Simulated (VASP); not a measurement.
# MgPd (Pm-3m) in VASP: single point with PBEsol+U

Aim: the single point of MgPd with PBEsol+U.

Everything below comes from runs of VASP 6.6.1. Logs are shortened: lines on timing, memory, paths and dates and some standing lists are left out, and cuts for length are marked.

## Step 1: The crystal as given

The structure is cubic, space group Pm-3m (No. 221). The conventional cell has a = 3.140 Å, b = 3.140 Å, c = 3.140 Å, α = 90.00°, β = 90.00°, γ = 90.00°. Mg (site symmetry m-3m) is surrounded by 8 Pd at 2.72 Å. Around Pd (site symmetry m-3m) lie 8 Mg at 2.72 Å.

## Step 2: Single point, PBEsol+U, non-collinear spin, typed start

Input file INCAR:

```
PREC = Accurate
ENCUT = 520
EDIFF = 1E-7
ISMEAR = -1
SIGMA = 0.0657
LREAL = False
LASPH = True
NELM = 150
ALGO = Fast
ISIF = 2
LWAVE = False
LCHARG = False
LNONCOLLINEAR = True
MAGMOM = 0 0 0 0 0 0 -0.02 -0.97 0.243 0.229 0.923 -0.309
LORBIT = 11
LMAXMIX = 4
LDAU = True
LDAUTYPE = 2
LDAUL = -1 2
LDAUU = 0 0.92
LDAUJ = 0 0
LDAUPRINT = 1
GGA = PS
NBANDS = 38
```

Input file KPOINTS:

```
Automatic mesh
0
Gamma
  7 7 7
```

Input file POSCAR:

```
MgPd
1.0
    3.1403883101      3.1403883099     -0.0000000009
   -0.0000000002      3.1403883092      3.1403883038
    3.1403883091      0.0000000000      3.1403883035
Mg Pd
2 2
Direct
    0.0000000000      0.0000000000      0.0000000000
    0.5000000000      0.5000000000      0.5000000000
    0.2500000000      0.2500000000      0.2500000000
    0.7500000000      0.7500000000      0.7500000000
```

Potentials or basis: VASP PAW PBE potentials, release 64 (Mg, Pd).

On the command line:

```bash
$ cat potpaw_PBE.64/Mg/POTCAR potpaw_PBE.64/Pd/POTCAR > POTCAR
$ mpirun -np 1 vasp_ncl > vasp.out
```

OUTCAR:

```text
PREC = Accurate
   ENCUT = 520
   EDIFF = 1E-7
   ISMEAR = -1
   LREAL = False
   LASPH = True
   NELM = 150
   ISIF = 2
   LNONCOLLINEAR = True
   LORBIT = 11
   GGA = PS

 ion  position               nearest neighbor table
   1  0.000  0.000  0.000-   4 2.72   3 2.72   4 2.72   3 2.72   4 2.72   3 2.72   4 2.72   3 2.72
                             2 3.14   2 3.14   2 3.14   2 3.14   2 3.14   2 3.14
   2  0.500  0.500  0.500-   3 2.72   4 2.72   4 2.72   3 2.72   3 2.72   4 2.72   3 2.72   4 2.72
                             1 3.14   1 3.14   1 3.14   1 3.14   1 3.14   1 3.14
   3  0.250  0.250  0.250-   1 2.72   2 2.72   2 2.72   1 2.72   1 2.72   2 2.72   1 2.72   2 2.72
                             4 3.14   4 3.14   4 3.14   4 3.14   4 3.14   4 3.14
   4  0.750  0.750  0.750-   2 2.72   1 2.72   2 2.72   1 2.72   2 2.72   1 2.72   2 2.72   1 2.72
                             3 3.14   3 3.14   3 3.14   3 3.14   3 3.14   3 3.14

  LATTYP: Found a face centered cubic cell.
 ALAT       =     6.2807766130

  Lattice vectors:

 A1 = (   3.1403883101,   3.1403883099,  -0.0000000009)
 A2 = (  -0.0000000002,   3.1403883092,   3.1403883038)
 A3 = (   3.1403883091,   0.0000000000,   3.1403883035)

Analysis of symmetry for initial positions (statically):
=====================================================================
 Subroutine PRICEL returns following result:

  LATTYP: Found a simple cubic cell.
 ALAT       =     3.1403883041

  Lattice vectors:

 A1 = (   0.0000000006,   0.0000000004,  -3.1403883041)
 A2 = (   0.0000000004,   3.1403883096,  -0.0000000003)
 A3 = (   3.1403883097,   0.0000000004,  -0.0000000006)

   2 primitive cells build up your supercell.

 Routine SETGRP: Setting up the symmetry group for a
 face centered cubic supercell.

 Subroutine GETGRP returns: Found 48 space group operations
 (whereof 48 operations were pure point group operations)
 out of a pool of 48 trial point group operations.

The static configuration has the point symmetry O_h .

Analysis of symmetry for dynamics (positions and initial velocities):
=====================================================================
 Subroutine PRICEL returns following result:

  LATTYP: Found a simple cubic cell.
 ALAT       =     3.1403883041

  Lattice vectors:

 A1 = (   0.0000000006,   0.0000000004,  -3.1403883041)
 A2 = (   0.0000000004,   3.1403883096,  -0.0000000003)
 A3 = (   3.1403883097,   0.0000000004,  -0.0000000006)

   2 primitive cells build up your supercell.

 Routine SETGRP: Setting up the symmetry group for a
 face centered cubic supercell.

 Subroutine GETGRP returns: Found 48 space group operations
 (whereof 48 operations were pure point group operations)
 out of a pool of 48 trial point group operations.

The dynamic configuration has the point symmetry O_h .

Analysis of structural, dynamic, and magnetic symmetry:
=====================================================================
 Subroutine PRICEL returns:
 Original cell was already a primitive cell.

 Routine SETGRP: Setting up the symmetry group for a
 face centered cubic supercell.

 Subroutine GETGRP returns: Found  2 space group operations
[... 198 lines left out ...]
  o =  0.8924  v =  0.6562  0.1005  0.0000 -0.1185 -0.0000 -0.1415  0.2092 -0.0000 -0.1796  0.0000      0.0000  0.3427 -0.0000 -0.3015  0.0000 -0.4467 -0.1404 -0.0000  0.1471  0.0000
  o =  0.8924  v = -0.1284 -0.4318  0.0000 -0.5784 -0.0000  0.0277  0.0107 -0.0000 -0.0988  0.0000      0.0000 -0.1236 -0.0000 -0.3331 -0.0000  0.0866  0.3189 -0.0000  0.4652 -0.0000

atom =   4  type =  2  l = 2

 onsite density matrix

spin component  1

  0.8924 -0.0000 -0.0000 -0.0000 -0.0000     -0.0000 -0.0000 -0.0000  0.0000  0.0000
 -0.0000  0.8924  0.0000 -0.0000  0.0000      0.0000  0.0000 -0.0000 -0.0000  0.0000
 -0.0000  0.0000  0.8467  0.0000 -0.0000      0.0000  0.0000 -0.0000 -0.0000 -0.0000
 -0.0000 -0.0000  0.0000  0.8924  0.0000     -0.0000  0.0000  0.0000  0.0000 -0.0000
 -0.0000  0.0000 -0.0000  0.0000  0.8467     -0.0000 -0.0000  0.0000  0.0000 -0.0000
[... 19 lines left out ...]
  0.8924 -0.0000 -0.0000 -0.0000 -0.0000      0.0000 -0.0000 -0.0000  0.0000  0.0000
 -0.0000  0.8924  0.0000 -0.0000  0.0000      0.0000 -0.0000  0.0000 -0.0000  0.0000
 -0.0000  0.0000  0.8467  0.0000 -0.0000      0.0000 -0.0000  0.0000 -0.0000  0.0000
 -0.0000 -0.0000  0.0000  0.8924 -0.0000     -0.0000  0.0000  0.0000 -0.0000  0.0000
 -0.0000  0.0000 -0.0000 -0.0000  0.8467     -0.0000 -0.0000 -0.0000 -0.0000  0.0000

 occupancies and eigenvectors

  o =  0.8467  v = -0.0000  0.0000 -0.5548  0.0000 -0.2175 -0.0000  0.0000 -0.1411 -0.0000 -0.0359      0.0000 -0.0000  0.3086 -0.0000  0.1453  0.0000 -0.0000  0.6570  0.0000  0.2750
  o =  0.8467  v =  0.0000 -0.0000 -0.0863 -0.0000  0.1595  0.0000  0.0000  0.1379 -0.0000 -0.3796      0.0000  0.0000  0.2463  0.0000 -0.6141 -0.0000  0.0000  0.2413  0.0000 -0.5550
  o =  0.8468  v = -0.0000 -0.0000 -0.6773  0.0000  0.0099  0.0000  0.0000  0.6074 -0.0000  0.0181      0.0000  0.0000 -0.2625 -0.0000 -0.0316  0.0000  0.0000 -0.3182  0.0000  0.0268
  o =  0.8468  v =  0.0000 -0.0000  0.0193 -0.0000  0.5564 -0.0000 -0.0000 -0.0318 -0.0000 -0.0128      0.0000  0.0000  0.0273  0.0000 -0.4672  0.0000 -0.0000 -0.0035  0.0000  0.6854
  o =  0.8924  v =  0.1045  0.4000 -0.0000  0.6531  0.0000  0.0043 -0.0544  0.0000 -0.0286  0.0000      0.0000 -0.0864  0.0000 -0.0680 -0.0000 -0.0826 -0.3236 -0.0000 -0.5246 -0.0000
  o =  0.8924  v = -0.6382 -0.0783  0.0000  0.1252  0.0000 -0.0242 -0.2925 -0.0000  0.1809 -0.0000      0.0000 -0.3642  0.0000  0.2198 -0.0000  0.5106  0.0490 -0.0000 -0.0899 -0.0000
  o =  0.8924  v =  0.4376 -0.2098 -0.0000  0.0259 -0.0000  0.0169 -0.4169  0.0000  0.2708  0.0000      0.0000 -0.5086  0.0000  0.3377  0.0000 -0.3492  0.1474  0.0000 -0.0078  0.0000
  o =  0.8924  v = -0.0391 -0.3239 -0.0000 -0.4968 -0.0000 -0.0005  0.1174  0.0000  0.2502  0.0000      0.0000 -0.0787 -0.0000 -0.1759 -0.0000 -0.0476 -0.3991 -0.0000 -0.6096  0.0000
  o =  0.8924  v =  0.3645  0.0897 -0.0000 -0.0551 -0.0000 -0.0216 -0.5199  0.0000  0.3462 -0.0000      0.0000  0.4132  0.0000 -0.2750  0.0000  0.4571  0.0869  0.0000 -0.0507 -0.0000
  o =  0.8924  v = -0.5059  0.0896  0.0000 -0.0018  0.0000  0.0305 -0.3865 -0.0000  0.2303  0.0000      0.0000  0.3054  0.0000 -0.1838 -0.0000 -0.6301  0.0923  0.0000  0.0088  0.0000

 number of electron      24.0000004 magnetization       0.0000016     -0.0000004     -0.0000005

 Free energy of the ion-electron system (eV)
  ---------------------------------------------------
  ext. energy  EPLUGINS =         0.00000000
  ---------------------------------------------------
  free energy    TOTEN  =       -17.17133545 eV

  energy without entropy =      -17.15722957  energy(sigma->0) =      -17.16428251

 E-fermi :   6.8370     XC(G=0): -11.4230

 val. band max:        6.8168944146   @ k =   0.0000   0.4286   0.4286
 cond. band min:       6.9344295484   @ k =  -0.2857   0.1429  -0.4286
 fundamental gap:      0.1175351338
 Fermi energy:         6.8369521724

 k-point     1 :       0.0000    0.0000    0.0000
  band No.  band energies     occupation
      1      -0.8835      1.00000
      2      -0.8835      1.00000
      3       2.3517      1.00000
      4       2.3517      1.00000
      5       2.3517      1.00000
      6       2.3518      1.00000
[... 925 lines left out ...]
     35      14.4038      0.00000
     36      14.4038      0.00000

 [... further k-points ...]

 [bands above 36 left out]

------------------------ aborting loop because EDIFF is reached ----------------------------------------

  FORCE on cell =-STRESS in cart. coord.  units (eV):
  Direction    XX          YY          ZZ          XY          YZ          ZX
  --------------------------------------------------------------------------------------
  -------------------------------------------------------------------------------------
  Total       -0.1959394     -0.1959402     -0.1959369      0.0000033      0.0000030      0.0000036
  in kB       -5.0681843     -5.0682028     -5.0681184      0.0000841      0.0000771      0.0000925
  external PRESSURE =      -5.0681685 kB  Pullay stress =       0.0000000 kB

 VOLUME and BASIS-vectors are now :
 -----------------------------------------------------------------------------
  energy-cutoff  :      520.00
  volume of cell :       61.94
      direct lattice vectors                 reciprocal lattice vectors
     3.140388310  3.140388310 -0.000000001     0.159215979  0.159215979 -0.159215980
    -0.000000000  3.140388309  3.140388304    -0.159215979  0.159215979  0.159215980
     3.140388309  0.000000000  3.140388303     0.159215979 -0.159215979  0.159215980

 POSITION                                       TOTAL-FORCE (eV/Angst)
 -----------------------------------------------------------------------------------
      0.00000      0.00000      0.00000         0.000000      0.000000      0.000000
      3.14039      3.14039      3.14039        -0.000000     -0.000000     -0.000000
      1.57019      1.57019      1.57019        -0.000000      0.000000      0.000000
      4.71058      4.71058      4.71058         0.000000     -0.000000     -0.000000
 -----------------------------------------------------------------------------------
    total drift:                                0.000000      0.000000      0.000000

  FREE ENERGIE OF THE ION-ELECTRON SYSTEM (eV)
  ---------------------------------------------------
  free  energy   TOTEN  =       -17.1713354485 eV

  energy  without entropy=      -17.1572295685  energy(sigma->0) =      -17.16428251

 total charge

# of ion       s       p       d       tot
------------------------------------------
    1        0.205   0.168   0.035   0.407
    2        0.205   0.168   0.035   0.407
    3        0.488   0.389   8.698   9.576
    4        0.488   0.389   8.698   9.576
--------------------------------------------------
tot          1.386   1.114  17.466  19.966

 magnetization (x)

# of ion       s       p       d       tot
------------------------------------------
    1        0.000   0.000   0.000   0.000
    2        0.000   0.000   0.000   0.000
    3        0.000   0.000  -0.000  -0.000
    4        0.000   0.000  -0.000  -0.000
--------------------------------------------------
tot          0.000   0.000  -0.000  -0.000

 magnetization (y)

# of ion       s       p       d       tot
------------------------------------------
    1       -0.000  -0.000  -0.000  -0.000
    2       -0.000  -0.000  -0.000  -0.000
    3       -0.000  -0.000  -0.000  -0.000
    4        0.000  -0.000   0.000   0.000
--------------------------------------------------
tot         -0.000  -0.000   0.000   0.000

 magnetization (z)

# of ion       s       p       d       tot
------------------------------------------
    1       -0.000  -0.000  -0.000  -0.000
    2       -0.000  -0.000  -0.000  -0.000
    3       -0.000  -0.000   0.000   0.000
    4       -0.000  -0.000   0.000  -0.000
--------------------------------------------------
tot         -0.000  -0.000   0.000   0.000
```

It took 20 min on 1 thread of Intel Xeon Platinum 8488C (Sapphire Rapids), shared host; peak memory 0.76 GiB.

What came out:

```yaml
Free_energy: -17.1713 eV
Pressure: -0.5 GPa
Band_gap_on_the_k_mesh: none (metal or under the smearing width)
Net_moment: 0.00 μB per cell
Valence_electrons_inside_the_program's_atomic_spheres: Mg 0.41; Pd 9.58
```

Moments on the atoms (μB; x, y, z):
```
Mg  0.00 0.00 0.00
Mg  0.00 0.00 0.00
Pd  0.00 0.00 0.00
Pd  0.00 0.00 0.00
```

Caveat: the PAW data sets were made with another functional, which shifts forces and pressure a little; the U is typed as a test and isn't derived for this compound.
